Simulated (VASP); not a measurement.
A run of VASP 6.6.1 is set up as follows.

The input INCAR:

```
ALGO     = Normal         # electronic algorithm
EDIFF    = 1E-7           # SCF threshold, eV
ENCUT    = 520            # plane-wave cutoff, eV
GGA      = PS             # functional
ISIF     = 2              # what is computed and relaxed
ISMEAR   = -1             # smearing method
LASPH    = True           # aspherical terms in the spheres
LCHARG   = True           # write CHGCAR
LELF     = True           # ELF
LREAL    = False          # projectors in reciprocal space
LVHAR    = True         
LWAVE    = False          # write WAVECAR
NBANDS   = 25             # bands
NELM     = 60             # most SCF steps
PREC     = Accurate       # precision mode
SIGMA    = 0.05           # smearing width, eV
```

File KPOINTS:

```
k-points
0
Gamma
  10 10 10
```

POSCAR

```
ZrMoC2
1.0
    1.6007210473      0.9241767275      5.2523521677
   -1.6007210473      0.9241767275      5.2523521677
    0.0000000000     -1.8483534551      5.2523521677
Mo Zr C
1 1 2
Direct
    0.0000000000      0.0000000000      0.0000000000
    0.5000000000      0.5000000000      0.5000000000
    0.7443590000      0.7443590000      0.7443590000
    0.2556410000      0.2556410000      0.2556410000
```

Potentials or basis: VASP PAW PBE potentials, release 64 (Mo_sv, Zr_sv, C).

The run is started by

```console
$ cat potpaw_PBE.64/Mo_sv/POTCAR potpaw_PBE.64/Zr_sv/POTCAR potpaw_PBE.64/C/POTCAR > POTCAR
$ mpirun -np 1 vasp_std > vasp.out
```

Q: Predict the largest force.

A: 0.084 eV/Å.

Q: Predict the band gap on the k mesh.

A: None (metal or under the smearing width).

Q: Predict the pressure.

A: -9.3 GPa.

Forces on the atoms (eV/Å):
```
Mo   0.000  0.000  0.000
Zr   0.000  0.000  0.000
C    0.000  0.000  0.084
C    0.000  0.000 -0.084
```

Caveat: the PAW data sets were made with another functional, which shifts forces and pressure a little.

Cost: the PBEsol single point behind this (4 atoms in its input) took 2.6 min of wall time on one MPI rank of Intel Xeon 6975P-C (Granite Rapids). The host was shared, so the time is rough.
